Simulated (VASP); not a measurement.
# NaH, RPA pressure from two volumes: which settings are enough?

NaH, Pm-3m (no. 221), 2 atoms in the cell. PBE, RPA total energies; PAW potentials Na_sv_GW, H_GW (PBE set). VASP 6.6.1.

Wanted: pressure from correlation alone within 0.3 GPa.

Long-wave limit: left out; k mesh of the exchange step: 6 × 6 × 6; Volumes (share of the given one): 0.97, 1.03.

## k mesh of the correlation step

| k mesh of the correlation step | Pressure from correlation alone (GPa) | Time (s) |
|---|---|---|
| 2x2x2 | -4.30 | 52 |
| 3x3x3 | -0.65 | 70 |
| 4x4x4 | -1.59 | 206 |
| 5x5x5 (reference) | -2.10 | 350 |

Chosen: 5x5x5; the next looser run is off by more than the tolerance, so convergence isn't shown beyond this value.

## The input

INCAR.step1:
```
SYSTEM = NaH
ISMEAR   = 0              ! smearing method
SIGMA    = 0.05           ! smearing width, eV
EDIFF    = 1E-8           ! SCF threshold, eV
PREC     = Accurate       ! precision mode
LASPH    = .TRUE.         ! aspherical terms in the spheres
LREAL    = .FALSE.        ! projectors in reciprocal space
LCHARG   = .FALSE.        ! write CHGCAR
ENCUT    = 400            ! plane-wave cutoff, eV
GGA      = PE             ! functional
LWAVE    = .TRUE.         ! write WAVECAR
ALGO     = Normal         ! electronic algorithm
KPAR     = 4             
```

INCAR.step2, as INCAR.step1 but for:
```
- LWAVE = .TRUE.
- ALGO = Normal
+ ALGO = Eigenval
+ NELM = 1
+ LWAVE = .FALSE.
+ PRECFOCK = Fast
+ LHFCALC = .TRUE.
+ AEXX = 1.0
+ ALDAC = 0.0
+ AGGAC = 0.0
+ HFRCUT = -1
```

INCAR.step3, as INCAR.step2 but for:
```
- ALGO = Eigenval
- NELM = 1
- LHFCALC = .TRUE.
- AEXX = 1.0
- ALDAC = 0.0
- AGGAC = 0.0
- HFRCUT = -1
- KPAR = 4
+ ALGO = ACFDT
+ NOMEGA = 12
```

KPOINTS.step1:
```
k-points
0
Gamma
  6 6 6
```

KPOINTS.step3:
```
Automatic mesh
0
Gamma
  5 5 5
  0 0 0
```

POSCAR.step1:
```
NaH
1.0
    2.9252722217      0.0000000000      0.0000000000
    0.0000000000      2.9252722217      0.0000000000
    0.0000000000      0.0000000000      2.9252722217
Na H
1 1
Direct
    0.0000000000      0.0000000000      0.0000000000
    0.5000000000      0.5000000000      0.5000000000
```

POSCAR.step4:
```
NaH
1.0
    2.9843845564      0.0000000000      0.0000000000
    0.0000000000      2.9843845564      0.0000000000
    0.0000000000      0.0000000000      2.9843845564
Na H
1 1
Direct
    0.0000000000      0.0000000000      0.0000000000
    0.5000000000      0.5000000000      0.5000000000
```

Commands (each step's output is kept before the next begins):
```
cat potpaw_PBE.64/Na_sv_GW/POTCAR potpaw_PBE.64/H_GW/POTCAR > POTCAR
cp INCAR.step1 INCAR
cp KPOINTS.step1 KPOINTS
cp POSCAR.step1 POSCAR
mpirun -np 4 vasp_std > vasp.out
cp INCAR.step2 INCAR
mpirun -np 4 vasp_std > vasp.out
rm WAVECAR CHG
cp INCAR.step3 INCAR
cp KPOINTS.step3 KPOINTS
mpirun -np 4 vasp_std > vasp.out
rm WAVECAR CHG
cp INCAR.step1 INCAR
cp KPOINTS.step1 KPOINTS
cp POSCAR.step4 POSCAR
mpirun -np 4 vasp_std > vasp.out
cp INCAR.step2 INCAR
mpirun -np 4 vasp_std > vasp.out
rm WAVECAR CHG
cp INCAR.step3 INCAR
cp KPOINTS.step3 KPOINTS
mpirun -np 4 vasp_std > vasp.out
```

The chosen input took VASP 6.6.1 350 s on 4 cores (Intel Xeon Platinum 8259CL @ 2.50GHz (Skylake/Cascade Lake)), a shared host.
